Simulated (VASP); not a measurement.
# LiPb (P4mm) in VASP: a series of runs

Runs on LiPb. Level: PBEsol. Tasks: single point.

Program: VASP 6.6.1. These are calculated values, not measurements. Logs are shortened: lines on timing, memory, paths and dates and some standing lists are left out, and cuts for length are marked.

### Step 1. The cell of the first run

It takes space group P4mm (No. 99, tetragonal). Conventional cell: a = 3.522 Å, b = 3.522 Å, c = 3.522 Å, α = 90.00°, β = 90.00°, γ = 90.00°. Li (site symmetry 4mm) has 8 Pb at 2.98 to 3.12 Å and 6 Li at 3.52 Å within 3.9 Å. Within 3.9 Å of Pb (site symmetry 4mm) lie 8 Li at 2.98 to 3.12 Å and 6 Pb at 3.52 Å.

### Step 2. Single point, PBEsol (all Pb atoms moved +0.125 Å, as atom 2 along Cartesian [1 0 0])

INCAR

```
SYSTEM = LiPb
  PREC = Accurate
  ENCUT = 520
  EDIFF = 1E-7
  ISMEAR = 0
  SIGMA = 0.15
  LREAL = .False.
  LASPH = .True.
  NELM = 100
  ALGO = Fast
  ISIF = 2
  LWAVE = .False.
  LCHARG = .False.
  GGA = PS
  NBANDS = 16
```

KPOINTS

```
regular mesh
0
Gamma
  14 14 14
  0 0 0
```

POSCAR

```
LiPb
1.0
    3.5220000000      0.0000000000      0.0000000000
    0.0000000000      3.5220000000      0.0000000000
    0.0000000000      0.0000000000      3.5220000000
Li Pb
1 1
Direct
    0.5000000000      0.5000000000      0.5000000000
    0.0354911982      0.0000000000      0.0000000000
```

Potentials or basis: VASP PAW PBE potentials, release 64 (Li_sv, Pb_d).

The run is started by

```console
$ cat potpaw_PBE.64/Li_sv/POTCAR potpaw_PBE.64/Pb_d/POTCAR > POTCAR
$ mpirun -np 1 vasp_std > vasp.out
```

OUTCAR:

```text
SYSTEM = LiPb
   PREC = Accurate
   ENCUT = 520
   EDIFF = 1E-7
   ISMEAR = 0
   LREAL = .False.
   LASPH = .True.
   NELM = 100
   ISIF = 2
   GGA = PS

 ion  position               nearest neighbor table
   1  0.500  0.500  0.500-   2 2.98   2 2.98   2 2.98   2 2.98   2 3.12   2 3.12   2 3.12   2 3.12

   2  0.035  0.000  0.000-   1 2.98   1 2.98   1 2.98   1 2.98   1 3.12   1 3.12   1 3.12   1 3.12

  LATTYP: Found a simple cubic cell.
 ALAT       =     3.5220000000

  Lattice vectors:

 A1 = (   3.5220000000,   0.0000000000,   0.0000000000)
 A2 = (   0.0000000000,   3.5220000000,   0.0000000000)
 A3 = (   0.0000000000,   0.0000000000,   3.5220000000)

Analysis of symmetry for initial positions (statically):
=====================================================================
 Subroutine PRICEL returns:
 Original cell was already a primitive cell.

 Routine SETGRP: Setting up the symmetry group for a
 simple cubic supercell.

 Subroutine GETGRP returns: Found  8 space group operations
 (whereof  8 operations were pure point group operations)
 out of a pool of 48 trial point group operations.

The static configuration has the point symmetry C_4v.

Analysis of symmetry for dynamics (positions and initial velocities):
=====================================================================
 Subroutine PRICEL returns:
 Original cell was already a primitive cell.

 Routine SETGRP: Setting up the symmetry group for a
 simple cubic supercell.

 Subroutine GETGRP returns: Found  8 space group operations
 (whereof  8 operations were pure point group operations)
 out of a pool of 48 trial point group operations.

The dynamic configuration has the point symmetry C_4v.

 Subroutine INISYM returns: Found  8 space group operations
 (whereof  8 operations are pure point group operations),
 and found     1 'primitive' translations

----------------------------------------------------------------------------------------

                                     Primitive cell

  volume of cell :      43.6886

  direct lattice vectors                    reciprocal lattice vectors
     3.522000000  0.000000000  0.000000000     0.283929585  0.000000000  0.000000000
     0.000000000  3.522000000  0.000000000     0.000000000  0.283929585  0.000000000
     0.000000000  0.000000000  3.522000000     0.000000000  0.000000000  0.283929585

  length of vectors
     3.522000000  3.522000000  3.522000000     0.283929585  0.283929585  0.283929585

  position of ions in fractional coordinates (direct lattice)
     0.500000000  0.500000000  0.500000000
     0.035491198  0.000000000  0.000000000

[... 79 lines left out ...]
   NSW    =      0    number of steps for IOM
   IBRION =     -1    ionic relax: 0-MD 1-quasi-New 2-CG
   NFREE  =      0    steps in history (QN), initial steepest desc. (CG)
   ISIF   =      2    stress and relaxation
   ISYM   =      2    0-nonsym 1-usesym 2-fastsym
   POTIM  = 0.5000    time-step for ionic-motion
   TEBEG  =    0.0;   TEEND  =   0.0 temperature during run
   PSTRESS=    0.0 pullay stress
   NELECT =      17.0000    total number of electrons
   NUPDOWN=      -1.0000    fix difference up-down
   EMIN   =  10.00;   EMAX   =-10.00  energy-range for DOS
   EFERMI =   0.00;   METHOD = LEGACY
   ISMEAR =     0;   SIGMA  =   0.15  broadening in eV -4-tet -1-fermi 0-gaus
   EFERMI_NEDOS =   21; number of points for ismear=-14 and -15
   IALGO  =     68    algorithm
   IMIX   =      4    mixing-type and parameters
     AMIX     =   0.40;   BMIX     =  1.00
     AMIX_MAG =   1.60;   BMIX_MAG =  1.00
  volume/ion in A,a.u.               =      21.84       147.41
  Fermi-wavevector in a.u.,A,eV,Ry     =   1.195185  2.258572 19.435475  1.428467
  Thomas-Fermi vector in A             =   2.331157
   LORBIT       =      0    0 simple, 1 ext, 2 COOP (PROOUT), +10 PAW based schemes
   GGA     = PS    functional components
   LHFCALC =     F    Hartree Fock is set to
   AEXX    =    0.0000 exact exchange contribution
   IVDW    =     0    specifies the selected vdW correction
   LEPSILON=     F    determine dielectric tensor
   LRPA    =     F    only Hartree local field effects (RPA)
 non-spin polarized calculation
 RMM-DIIS sequential band-by-band and
 Gauss-broadening in eV      SIGMA  =   0.15
  energy-cutoff  :      520.00
  volume of cell :       43.69
 maximum number of plane-waves:      1208
 NGX is ok and might be reduce to    28
   NGX = 13   NGY = 13   NGZ = 13

 number of electron      17.0000015 magnetization

 Free energy of the ion-electron system (eV)
  ---------------------------------------------------
  ext. energy  EPLUGINS =         0.00000000
  ---------------------------------------------------
  free energy    TOTEN  =        -6.54989062 eV

  energy without entropy =       -6.54221200  energy(sigma->0) =       -6.54605131

 E-fermi :   5.5209     XC(G=0):  -9.6257

 val. band max:        5.5009102151   @ k =   0.2143   0.0000   0.2857
 cond. band min:       5.5405903710   @ k =   0.5000   0.3571   0.3571
 fundamental gap:      0.0396801559
 Fermi energy:         5.5208703790

 k-point     1 :       0.0000    0.0000    0.0000
  band No.  band energies     occupation
      1     -40.4485      2.00000
      2     -11.2960      2.00000
      3     -11.2959      2.00000
      4     -11.0390      2.00000
      5     -11.0380      2.00000
      6     -11.0380      2.00000
[... 433 lines left out ...]
      3     -11.1526      2.00000
      4     -11.0927      2.00000
      5     -11.0874      2.00000
      6     -11.0386      2.00000
[... 8 lines left out ...]
     15      16.1510      0.00000
     16      17.5690      0.00000

 [... further k-points ...]

------------------------ aborting loop because EDIFF is reached ----------------------------------------

  FORCE on cell =-STRESS in cart. coord.  units (eV):
  Direction    XX          YY          ZZ          XY          YZ          ZX
  --------------------------------------------------------------------------------------
  -------------------------------------------------------------------------------------
  Total       -0.1138814     -0.0670451     -0.0670451      0.0000000     -0.0000000      0.0000000
  in kB       -4.1763337     -2.4587220     -2.4587220      0.0000000     -0.0000000      0.0000000
  external PRESSURE =      -3.0312592 kB  Pullay stress =       0.0000000 kB

 VOLUME and BASIS-vectors are now :
 -----------------------------------------------------------------------------
  energy-cutoff  :      520.00
  volume of cell :       43.69
      direct lattice vectors                 reciprocal lattice vectors
     3.522000000  0.000000000  0.000000000     0.283929585  0.000000000  0.000000000
     0.000000000  3.522000000  0.000000000     0.000000000  0.283929585  0.000000000
     0.000000000  0.000000000  3.522000000     0.000000000  0.000000000  0.283929585

 POSITION                                       TOTAL-FORCE (eV/Angst)
 -----------------------------------------------------------------------------------
      1.76100      1.76100      1.76100         0.198090     -0.000000      0.000000
      0.12500      0.00000      0.00000        -0.198090      0.000000     -0.000000
 -----------------------------------------------------------------------------------
    total drift:                                0.000062      0.000000     -0.000000

  FREE ENERGIE OF THE ION-ELECTRON SYSTEM (eV)
  ---------------------------------------------------
  free  energy   TOTEN  =        -6.5498906167 eV

  energy  without entropy=       -6.5422120003  energy(sigma->0) =       -6.54605131
```

stdout:

```text
POSCAR found type information on POSCAR LiPb
 POSCAR found :  2 types and       2 ions
 scaLAPACK will be used
 -----------------------------------------------------------------------------
|                                                                             |
[... 20 lines left out ...]
WARNING in EDDRMM: call to ZHEGV failed, returncode =   6  3      8
WARNING in EDDRMM: call to ZHEGV failed, returncode =   8  4     15
WARNING in EDDRMM: call to ZHEGV failed, returncode =   6  3      8
WARNING in EDDRMM: call to ZHEGV failed, returncode =   8  4      8
WARNING in EDDRMM: call to ZHEGV failed, returncode =   8  4      9
WARNING in EDDRMM: call to ZHEGV failed, returncode =   8  4      9
 num prob RMM:  19    -0.654989061674E+01   -0.90637E-07   -0.74184E-07 13204   0.479E-03
```

Wall time 2.8 min (1 thread of Intel Xeon Platinum 8488C (Sapphire Rapids), shared host); peak memory 0.3 GiB.

What came out:

```yaml
Free_energy: -6.5499 eV
Largest_force: 0.198 eV/Å
Band_gap_on_the_k_mesh: zero (an odd number of electrons rules out a gap without spin polarisation)
```

Forces on the atoms (eV/Å):
```
Li   0.198  0.000  0.000
Pb  -0.198  0.000  0.000
```

Caveat: the cell differs from its parent crystal (all Pb atoms moved +0.125 Å, as atom 2 along Cartesian [1 0 0]); the cutoff is under 1.25 times the usual one of these potentials, so pressure, stress and relaxed cells hold a basis-set (Pulay) error; the PAW data sets were made with another functional, which shifts forces and pressure a little; spin-orbit coupling is left out, which moves the levels of the heavy elements.

### Step 3. Single point, PBEsol (all Pb atoms moved +0.438 Å, as atom 2 along Cartesian [1 0 0])

INCAR

```
  PREC = Accurate
  ENCUT = 520
  EDIFF = 1E-7
  ISMEAR = 0
  SIGMA = 0.15
  LREAL = False
  LASPH = True
  NELM = 80
  ALGO = Fast
  ISIF = 2
  LWAVE = False
  LCHARG = False
  GGA = PS
  NBANDS = 16
```

KPOINTS

```
regular mesh
0
Gamma
  14 14 14
```

Changes to POSCAR since step 2:

```diff
@@ -9,2 +9,2 @@
     0.5000000000      0.5000000000      0.5000000000
-    0.0354911982      0.0000000000      0.0000000000
+    0.1242191936      0.0000000000      0.0000000000
```

Potentials or basis: VASP PAW PBE potentials, release 64 (Li_sv, Pb_d).

The run is started by

```console
$ cat potpaw_PBE.64/Li_sv/POTCAR potpaw_PBE.64/Pb_d/POTCAR > POTCAR
$ mpirun -np 1 vasp_std > vasp.out
```

It took 3 min on 1 thread of Intel Xeon Platinum 8488C (Sapphire Rapids), shared host; peak memory 0.3 GiB.

The run converged. Its results:

| Item | Value |
| --- | --- |
| Free energy | -6.4157 eV |
| Largest force | 0.643 eV/Å |
| Band gap on the k mesh | zero (an odd number of electrons rules out a gap without spin polarisation) |

Forces on the atoms (eV/Å):
```
Li   0.643  0.000  0.000
Pb  -0.643  0.000  0.000
```

Levels at points of the mesh, in eV from the Fermi level:
```csv
k point,band 5,band 6,band 7,band 8,band 9,band 10,band 11,band 12,band 13,band 14
"(0.00, 0.00, 0.00)",-16.58,-16.58,-10.58,2.23,2.23,2.60,5.32,6.28,6.51,13.06
"(0.50, 0.00, 0.00)",-16.62,-16.59,-9.04,-3.98,4.29,4.29,6.17,7.88,7.88,8.24
"(0.00, 0.50, 0.00)",-16.61,-16.58,-9.06,-3.99,4.48,4.64,6.49,6.84,7.32,8.45
"(0.50, 0.50, 0.00)",-16.65,-16.46,-7.40,-2.73,-2.65,2.17,6.45,8.39,9.02,9.32
"(0.00, 0.50, 0.50)",-16.65,-16.46,-7.32,-2.85,-2.85,2.40,6.54,8.79,9.30,9.30
"(0.50, 0.50, 0.50)",-16.45,-16.45,-5.76,-0.86,-0.86,-0.52,2.63,2.90,2.90,6.39
```

Caveat: the cell differs from its parent crystal (all Pb atoms moved +0.438 Å, as atom 2 along Cartesian [1 0 0]); the cutoff is under 1.25 times the usual one of these potentials, so pressure, stress and relaxed cells hold a basis-set (Pulay) error; the PAW data sets were made with another functional, which shifts forces and pressure a little; spin-orbit coupling is left out, which moves the levels of the heavy elements.

### Step 4. Single point, PBEsol (all Pb atoms moved +0.312 Å, as atom 2 along Cartesian [1 0 0])

INCAR

```
ALGO = Fast ; EDIFF = 1E-6
ENCUT = 520 ; GGA = PS
ISIF = 2 ; ISMEAR = 0
LASPH = True ; LCHARG = False
LREAL = False ; LWAVE = False
NBANDS = 16 ; NELM = 80
PREC = Accurate ; SIGMA = 0.15
```

KPOINTS

```
k-points
0
Gamma
  14 14 14
```

Changes to POSCAR since step 3:

```diff
@@ -9,2 +9,2 @@
     0.5000000000      0.5000000000      0.5000000000
-    0.1242191936      0.0000000000      0.0000000000
+    0.0887279955      0.0000000000      0.0000000000
```

The run is started by

```console
$ cat potpaw_PBE.64/Li_sv/POTCAR potpaw_PBE.64/Pb_d/POTCAR > POTCAR
$ mpirun -np 1 vasp_std > vasp.out
```

Wall time 2.2 min (1 thread of Intel Xeon Platinum 8488C (Sapphire Rapids), shared host); peak memory 0.3 GiB.

Results (log left out):

| Property | Result |
| --- | --- |
| Free energy | -6.4860 eV |
| Largest force | 0.478 eV/Å |
| Band gap on the k mesh | zero (an odd number of electrons rules out a gap without spin polarisation) |

Forces in eV/Å, atoms in the order of the input:
```
Li   0.478  0.000  0.000
Pb  -0.478  0.000  0.000
```

Levels at points of the mesh, in eV from the Fermi level:
```csv
k point,band 5,band 6,band 7,band 8,band 9,band 10,band 11,band 12,band 13,band 14
"(0.00, 0.00, 0.00)",-16.57,-16.57,-10.57,2.27,2.27,2.46,5.48,6.33,6.51,12.99
"(0.50, 0.00, 0.00)",-16.60,-16.57,-9.03,-3.99,4.46,4.46,6.11,7.66,7.66,8.24
"(0.00, 0.50, 0.00)",-16.60,-16.56,-9.04,-4.00,4.55,4.65,6.30,7.03,7.35,8.40
"(0.50, 0.50, 0.00)",-16.64,-16.44,-7.35,-2.76,-2.72,2.24,6.50,8.43,9.01,9.17
"(0.00, 0.50, 0.50)",-16.64,-16.44,-7.31,-2.82,-2.82,2.36,6.55,8.64,9.16,9.16
"(0.50, 0.50, 0.50)",-16.44,-16.44,-5.73,-0.74,-0.74,-0.55,2.58,2.73,2.73,6.35
```

Caveat: the cell differs from its parent crystal (all Pb atoms moved +0.312 Å, as atom 2 along Cartesian [1 0 0]); the cutoff is under 1.25 times the usual one of these potentials, so pressure, stress and relaxed cells hold a basis-set (Pulay) error; the PAW data sets were made with another functional, which shifts forces and pressure a little; spin-orbit coupling is left out, which moves the levels of the heavy elements.

### Step 5. Single point, PBEsol (all Pb atoms moved +0.188 Å, as atom 2 along Cartesian [1 0 0])

INCAR

```
SYSTEM = LiPb
ALGO = Fast
EDIFF = 1E-7
ENCUT = 520
GGA = PS
ISIF = 2
ISMEAR = 0
LASPH = .True.
LCHARG = .False.
LREAL = .False.
LWAVE = .False.
NBANDS = 16
NELM = 100
PREC = Accurate
SIGMA = 0.15
```

KPOINTS

```
k-points
0
Gamma
  14 14 14
  0 0 0
```

Changes to POSCAR since step 4:

```diff
@@ -9,2 +9,2 @@
     0.5000000000      0.5000000000      0.5000000000
-    0.0887279955      0.0000000000      0.0000000000
+    0.0532367973      0.0000000000      0.0000000000
```

The run is started by

```console
$ cat potpaw_PBE.64/Li_sv/POTCAR potpaw_PBE.64/Pb_d/POTCAR > POTCAR
$ mpirun -np 1 vasp_std > vasp.out
```

Run time: 2.9 min. Hardware: 1 thread of Intel Xeon Platinum 8488C (Sapphire Rapids), shared host; peak memory 0.3 GiB.

It converged, with:

| Property | Result |
| --- | --- |
| Free energy | -6.5345 eV |
| Largest force | 0.295 eV/Å |
| Band gap on the k mesh | zero (an odd number of electrons rules out a gap without spin polarisation) |

Forces in eV/Å, atoms in the order of the input:
```
Li   0.295  0.000  0.000
Pb  -0.295  0.000  0.000
```

Levels at points of the mesh, in eV from the Fermi level:
| k point | band 7 | band 8 | band 9 | band 10 | band 11 | band 12 |
| --- | --- | --- | --- | --- | --- | --- |
| (0.00, 0.00, 0.00) | -10.57 | 2.29 | 2.29 | 2.36 | 5.56 | 6.42 |
| (0.50, 0.00, 0.00) | -9.02 | -4.00 | 4.59 | 4.59 | 6.07 | 7.49 |
| (0.00, 0.50, 0.00) | -9.03 | -4.00 | 4.62 | 4.66 | 6.14 | 7.22 |
| (0.50, 0.50, 0.00) | -7.32 | -2.78 | -2.76 | 2.29 | 6.53 | 8.46 |
| (0.00, 0.50, 0.50) | -7.30 | -2.80 | -2.80 | 2.33 | 6.55 | 8.54 |
| (0.50, 0.50, 0.50) | -5.72 | -0.65 | -0.65 | -0.58 | 2.55 | 2.61 |

Caveat: the cell differs from its parent crystal (all Pb atoms moved +0.188 Å, as atom 2 along Cartesian [1 0 0]); the cutoff is under 1.25 times the usual one of these potentials, so pressure, stress and relaxed cells hold a basis-set (Pulay) error; the PAW data sets were made with another functional, which shifts forces and pressure a little; spin-orbit coupling is left out, which moves the levels of the heavy elements.

### Step 6. Overview

| cell | further INCAR settings | gap on the mesh (eV) | largest force (eV/Å) |
| --- | --- | --- | --- |
| as given, atomic positions A | ALGO = Fast; EDIFF = 1e-07; NBANDS = 16 | none | 0.20 |
| as given, atomic positions B | ALGO = Fast; EDIFF = 1e-07; NBANDS = 16 | none | 0.64 |
| as given, atomic positions C | ALGO = Fast; EDIFF = 1e-06; NBANDS = 16 | none | 0.48 |
| as given, atomic positions D | ALGO = Fast; EDIFF = 1e-07; NBANDS = 16 | none | 0.29 |

Alike in all rows: task single point; level PBEsol; potentials or basis VASP PAW PBE potentials, release 64 (Li_sv, Pb_d); no spin polarisation; k mesh 14 × 14 × 14; cutoff (eV) 520; smearing gaussian 0.15 eV.

Caveats: the cutoff is under 1.25 times the usual one of these potentials, so pressure, stress and relaxed cells hold a basis-set (Pulay) error; the PAW data sets were made with another functional, which shifts forces and pressure a little; spin-orbit coupling is left out, which moves the levels of the heavy elements.

Absolute energies hang on the potentials; compare differences alone.

The gap in the log of VASP goes by the Fermi energy; the results here count the filled bands.